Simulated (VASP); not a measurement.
# NbTe2 in VASP: a series of runs, part 2 of 2

VASP 6.6.1.

## Step 4: Single point, PBEsol+D4

Contents of INCAR:

```
SYSTEM = NbTe2
  PREC = Accurate
  ENCUT = 520
  EDIFF = 1E-7
  ISMEAR = 1
  SIGMA = 0.1
  LREAL = .FALSE.
  LASPH = .TRUE.
  NELM = 80
  ALGO = Normal
  ISIF = 2
  LWAVE = .FALSE.
  LCHARG = .TRUE.
  GGA = PS
  IVDW = 13
  LELF = .TRUE.
  LVHAR = .TRUE.
  NBANDS = 20
```

Contents of KPOINTS:

```
regular mesh
0
G
  11 11 5
  0 0 0
```

Contents of POSCAR:

```
NbTe2
1.0
    3.7204640000     -0.0093011600      0.0000000000
   -1.8682870400      3.2266665800      0.0000000000
    0.0000000000      0.0000000000      7.1482660000
Nb Te
1 2
Direct
    0.0000000000      0.0000000000      0.0000000000
    0.6666666667      0.3333333333      0.7456320000
    0.3333333333      0.6666666667      0.2543680000
```

Potentials or basis: VASP PAW PBE potentials, release 64 (Nb_sv, Te).

Command:

```console
> cat potpaw_PBE.64/Nb_sv/POTCAR potpaw_PBE.64/Te/POTCAR > POTCAR
> mpirun -np 1 vasp_std > vasp.out
```

OUTCAR:

```text
SYSTEM = NbTe2
   PREC = Accurate
   ENCUT = 520
   EDIFF = 1E-7
   ISMEAR = 1
   LREAL = .FALSE.
   LASPH = .TRUE.
   NELM = 80
   ISIF = 2
   GGA = PS
   IVDW = 13

 ion  position               nearest neighbor table
   1  0.000  0.000  0.000-   2 2.81   3 2.81   2 2.81   3 2.81   2 2.82   3 2.82
   2  0.667  0.333  0.746-   1 2.81   1 2.81   1 2.82
   3  0.333  0.667  0.254-   1 2.81   1 2.81   1 2.82

  LATTYP: Found a simple monoclinic cell.
 ALAT       =     3.7124115797
 B/A-ratio  =     1.9255047148
 C/A-ratio  =     1.0021721855
 COS(beta)  =    -0.4967465875
[... 747 lines left out ...]

  Edisp (eV):   -0.74277

  FORCE on cell =-STRESS in cart. coord.  units (eV):
  Direction    XX          YY          ZZ          XY          YZ          ZX
  --------------------------------------------------------------------------------------
  -------------------------------------------------------------------------------------
  Total      -2.78434    -2.78508    -2.04535     0.10309    -0.00066    -0.05904
  in kB     -52.06076   -52.07462   -38.24331     1.92749    -0.01236    -1.10392
  external pressure =      -47.46 kB  Pullay stress =        0.00 kB

 VOLUME and BASIS-vectors are now :
 -----------------------------------------------------------------------------
  energy-cutoff  :      520.00
  volume of cell :       85.69
      direct lattice vectors                 reciprocal lattice vectors
     3.720464000 -0.009301160  0.000000000     0.269173317  0.155855279  0.000000000
    -1.868287040  3.226666580  0.000000000     0.000775917  0.310366631  0.000000000
     0.000000000  0.000000000  7.148266000     0.000000000  0.000000000  0.139894067

 POSITION                                       TOTAL-FORCE (eV/Angst)
 -----------------------------------------------------------------------------------
      0.00000      0.00000      0.00000         0.000000      0.000000      0.000000
      1.85755      1.06935      5.32998         0.015612      0.000145      0.150990
     -0.00537      2.14801      1.81829        -0.015612     -0.000145     -0.150990
 -----------------------------------------------------------------------------------
    total drift:                               -0.000000     -0.000000      0.000000

  FREE ENERGIE OF THE ION-ELECTRON SYSTEM (eV)
  ---------------------------------------------------
  free  energy   TOTEN  =       -19.9778894409 eV

  energy  without entropy=      -19.9758101102  energy(sigma->0) =      -19.97719633
```

stdout:

```text
POSCAR found type information on POSCAR NbTe
 POSCAR found :  2 types and       3 ions
 scaLAPACK will be used
 -----------------------------------------------------------------------------
|                                                                             |
|                                                                             |
|     You enforced a specific xc type in the INCAR file but a different       |
|     I HOPE YOU KNOW WHAT YOU ARE DOING!                                     |
|                                                                             |
 -----------------------------------------------------------------------------

 LDA part: xc-table for (Slater+PW92), standard interpolation
 POSCAR, INCAR and KPOINTS ok, starting setup
 FFT: planning ... GRIDC
 FFT: planning ... GRID_SOFT
 FFT: planning ... GRID
 WAVECAR not read
 entering main loop
```

Run time: 7.3 min. Hardware: 1 thread of Oxide Virtual Turin-like, shared host; peak memory 0.55 GiB.

Results:

```yaml
Free_energy: -19.9779 eV
Pressure: -4.7 GPa
Largest_force: 0.152 eV/Å
Band_gap_on_the_k_mesh: zero (an odd number of electrons rules out a gap without spin polarisation)
Dispersion_energy_per_atom: -0.248 eV
```

Forces in eV/Å, atoms in the order of the input:
```
Nb   0.000  0.000  0.000
Te   0.016  0.000  0.151
Te  -0.016  0.000 -0.151
```

Levels at points of the mesh, in eV from the Fermi level:
| k point | band 10 | band 11 | band 12 | band 13 | band 14 | band 15 |
| --- | --- | --- | --- | --- | --- | --- |
| (0.00, 0.00, 0.00) | -0.64 | -0.45 | -0.01 | 0.02 | 0.96 | 0.99 |

Caveat: the cell stands under tension; the PAW data sets were made with another functional, which shifts forces and pressure a little; spin-orbit coupling is left out, which moves the levels of the heavy elements.

## Step 5: Single point, PBEsol+D4

Contents of INCAR:

```
SYSTEM = NbTe2
ALGO = Normal
EDIFF = 1E-6
ENCUT = 520
GGA = PS
ISIF = 2
ISMEAR = 1
IVDW = 13
LASPH = .TRUE.
LCHARG = .FALSE.
LREAL = .FALSE.
LWAVE = .FALSE.
NBANDS = 20
NELM = 100
PREC = Accurate
SIGMA = 0.1
```

Contents of KPOINTS:

```
k-points
0
G
  11 11 5
  0 0 0
```

Contents of POSCAR:

```
NbTe2
1.0
    3.7204640000      0.0093011600      0.0000000000
   -1.8521769600      3.2173654200      0.0000000000
    0.0000000000      0.0000000000      7.1482660000
Nb Te
1 2
Direct
    0.0000000000      0.0000000000      0.0000000000
    0.6666666667      0.3333333333      0.7456320000
    0.3333333333      0.6666666667      0.2543680000
```

Command:

```console
> cat potpaw_PBE.64/Nb_sv/POTCAR potpaw_PBE.64/Te/POTCAR > POTCAR
> mpirun -np 1 vasp_std > vasp.out
```

Run time: 12 min. Hardware: 1 thread of Oxide Virtual Turin-like, shared host; peak memory 0.55 GiB.

Results (log left out):

```yaml
Free_energy: -19.9779 eV
Pressure: -4.8 GPa
Largest_force: 0.151 eV/Å
Band_gap_on_the_k_mesh: zero (an odd number of electrons rules out a gap without spin polarisation)
Dispersion_energy_per_atom: -0.248 eV
```

Forces in eV/Å, atoms in the order of the input:
```
Nb   0.000  0.000  0.000
Te  -0.016  0.000  0.150
Te   0.016  0.000 -0.150
```

Stress tensor (GPa, compression positive):
```
-5.22 -0.19  0.11
-0.19 -5.22  0.00
 0.11  0.00 -3.84
```

Levels at points of the mesh, in eV from the Fermi level:
| k point | band 10 | band 11 | band 12 | band 13 | band 14 | band 15 |
| --- | --- | --- | --- | --- | --- | --- |
| (0.00, 0.00, 0.00) | -0.64 | -0.45 | -0.01 | 0.02 | 0.96 | 0.99 |

Caveat: the cell stands under tension; the PAW data sets were made with another functional, which shifts forces and pressure a little; spin-orbit coupling is left out, which moves the levels of the heavy elements.

## Step 6: Single point, PBEsol+D4

Contents of INCAR:

```
PREC     = Accurate       # precision mode
ENCUT    = 520            # plane-wave cutoff, eV
EDIFF    = 1E-6           # SCF threshold, eV
ISMEAR   = 1              # smearing method
SIGMA    = 0.1            # smearing width, eV
LREAL    = False          # projectors in reciprocal space
LASPH    = True           # aspherical terms in the spheres
NELM     = 100            # most SCF steps
ALGO     = Normal         # electronic algorithm
ISIF     = 2              # what is computed and relaxed
LWAVE    = False          # write WAVECAR
LCHARG   = False          # write CHGCAR
GGA      = PS             # functional
IVDW     = 13             # dispersion correction
NBANDS   = 20             # bands
```

Contents of KPOINTS:

```
Automatic mesh
0
Gamma
  11 11 5
```

Contents of POSCAR:

```
NbTe2
1.0
    3.7204640000      0.0186023200      0.0000000000
   -1.8441219200      3.2127148400      0.0000000000
    0.0000000000      0.0000000000      7.1482660000
Nb Te
1 2
Direct
    0.0000000000      0.0000000000      0.0000000000
    0.6666666667      0.3333333333      0.7456320000
    0.3333333333      0.6666666667      0.2543680000
```

Potentials or basis: VASP PAW PBE potentials, release 64 (Nb_sv, Te).

Command:

```console
> cat potpaw_PBE.64/Nb_sv/POTCAR potpaw_PBE.64/Te/POTCAR > POTCAR
> mpirun -np 1 vasp_std > vasp.out
```

Run time: 12 min. Hardware: 1 thread of Oxide Virtual Turin-like, shared host; peak memory 0.54 GiB.

It converged, with:

| Property | Result |
| --- | --- |
| Free energy | -19.9772 eV |
| Pressure | -4.8 GPa |
| Largest force | 0.153 eV/Å |
| Band gap on the k mesh | zero (an odd number of electrons rules out a gap without spin polarisation) |
| Dispersion energy per atom | -0.248 eV |

Forces in eV/Å, atoms in the order of the input:
```
Nb   0.000  0.000  0.000
Te  -0.031  0.001  0.150
Te   0.031 -0.001 -0.150
```

Stress tensor (GPa, compression positive):
```
-5.21 -0.39  0.22
-0.39 -5.22  0.00
 0.22  0.00 -3.84
```

Levels at points of the mesh, in eV from the Fermi level:
| k point | band 8 | band 9 | band 10 | band 11 | band 12 | band 13 | band 14 | band 15 | band 16 | band 17 |
| --- | --- | --- | --- | --- | --- | --- | --- | --- | --- | --- |
| (0.00, 0.00, 0.00) | -2.21 | -2.15 | -0.64 | -0.45 | -0.02 | 0.03 | 0.94 | 1.01 | 3.48 | 3.54 |

Caveat: the cell stands under tension; the PAW data sets were made with another functional, which shifts forces and pressure a little; spin-orbit coupling is left out, which moves the levels of the heavy elements.

## Step 7: Overview

```csv
cell,gap on the mesh (eV),pressure (GPa),largest force (eV/Å)
"a = 3.720, b = 3.720, c = 7.148 Å, angles 90.0, 90.0, 120.0°, 3 atoms",none,-4.7,0.15
"a = 3.721, b = 3.737, c = 7.148 Å, angles 90.0, 90.0, 120.4°, 3 atoms",none,-4.8,0.15
"a = 3.720, b = 3.729, c = 7.148 Å, angles 90.0, 90.0, 120.2°, 3 atoms",none,-4.7,0.15
"a = 3.720, b = 3.712, c = 7.148 Å, angles 90.0, 90.0, 119.8°, 3 atoms",none,-4.8,0.15
"a = 3.721, b = 3.704, c = 7.148 Å, angles 90.0, 90.0, 119.6°, 3 atoms",none,-4.8,0.15
```

Alike in all rows: task single point; level PBEsol+D4; potentials or basis VASP PAW PBE potentials, release 64 (Nb_sv, Te); no spin polarisation; k mesh 11 × 11 × 5; cutoff (eV) 520; smearing methfessel-paxton 0.1 eV.

Caveats: the cell stands under tension; the PAW data sets were made with another functional, which shifts forces and pressure a little; spin-orbit coupling is left out, which moves the levels of the heavy elements.

Total energies depend on the potentials used, so only differences within one code and one set of settings carry meaning.
